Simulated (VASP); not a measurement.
A calculation with VASP 6.6.1 of Mo3C2 (ASE script, Cartesian positions):

File run.py:

```python
from ase.calculators.vasp import Vasp
from ase.dft.bandgap import bandgap
from ase.io import read

atoms = read('Mo3C2.xyz')
calc = Vasp(
    directory='calc',
    xc='lda',
    pp='LDA',
    setups='minimal',
    prec='Accurate',
    encut=500,
    ediff=1e-06,
    ismear=0,
    sigma=0.02,
    lreal=False,
    lasph=True,
    nelm=100,
    algo='Normal',
    isif=2,
    lwave=False,
    lcharg=False,
    kpts=[10, 10, 4],
    gamma=True,
)
atoms.calc = calc

print('energy (eV):', atoms.get_potential_energy())
print('free energy (eV):', atoms.get_potential_energy(force_consistent=True))
print('forces (eV/A):')
print(atoms.get_forces())
print('stress (eV/A^3, Voigt):', atoms.get_stress())
print('Fermi level (eV):', calc.get_fermi_level())
gap, top, bottom = bandgap(calc)
print('band gap (eV):', gap, 'from (spin, k, band)', top, 'to', bottom)
```

File Mo3C2.xyz:

```xyz
5
Lattice="3.0441094874 0.0000000000 0.0000000000 -1.5220547437 2.6362761480 0.0000000000 0.0000000000 0.0000000000 7.3579400000" Properties=species:S:1:pos:R:3 pbc="T T T"
Mo     0.0000000000      0.0000000000      3.6789700000
Mo     1.5220547439      0.8787587159      6.1699490814
Mo    -0.0000000002      1.7575174321      1.1879909186
C      1.5220547439      0.8787587159      2.3483969201
C     -0.0000000002      1.7575174321      5.0095430799
```

Potentials or basis: VASP PAW LDA potentials, release 64 (Mo, C).

Run with:

```bash
$ python run.py
```

The cell comes from a database or a generator and needn't be the stable form of this composition.

Problem. Write the same calculation in another form: native input, structure from a POSCAR.

Solution. As run:

File INCAR:

```
PREC     = Accurate       # precision mode
ENCUT    = 500            # plane-wave cutoff, eV
EDIFF    = 1E-7           # SCF threshold, eV
ISMEAR   = 0              # smearing method
SIGMA    = 0.02           # smearing width, eV
LREAL    = False          # projectors in reciprocal space
LASPH    = True           # aspherical terms in the spheres
NELM     = 80             # most SCF steps
ALGO     = Normal         # electronic algorithm
ISIF     = 2              # what is computed and relaxed
LWAVE    = False          # write WAVECAR
LCHARG   = False          # write CHGCAR
NBANDS   = 21             # bands
```

The input KPOINTS:

```
regular mesh
0
Gamma
  10 10 4
```

Contents of POSCAR:

```
Mo3C2
3.0441
    1.000003116652      0.000000000000      0.000000000000
   -0.500001558326      0.866028102888      0.000000000000
    0.000000000000      0.000000000000      2.417115075063
Mo C
3 2
Direct
    0.0000000000      0.0000000000      0.5000000000
    0.6666666667      0.3333333333      0.8385430000
    0.3333333333      0.6666666667      0.1614570000
    0.6666666667      0.3333333333      0.3191650000
    0.3333333333      0.6666666667      0.6808350000
```

Potentials or basis: VASP PAW LDA potentials, release 64 (Mo, C).

Run with:

```bash
$ cat potpaw_LDA.64/Mo/POTCAR potpaw_LDA.64/C/POTCAR > POTCAR
$ mpirun -np 1 vasp_std > vasp.out
```

Both were run:

|  | ASE script, Cartesian positions | native input, structure from a POSCAR |
| --- | --- | --- |
| Pressure | -14.6 GPa | -14.6 GPa |
| Largest force | 0.360 eV/Å | 0.359 eV/Å |
| Band gap on the k mesh | none (metal or under the smearing width) | none (metal or under the smearing width) |

Keys that steer only the numerical path or the files written may differ.

Cost: of two timed runs behind this (LDA single point; inputs of 5 atoms), the shorter took 46 s of wall time and the longer 63 s, on one MPI rank of Intel Xeon Platinum 8488C (Sapphire Rapids). The hosts were shared, so the times are rough.
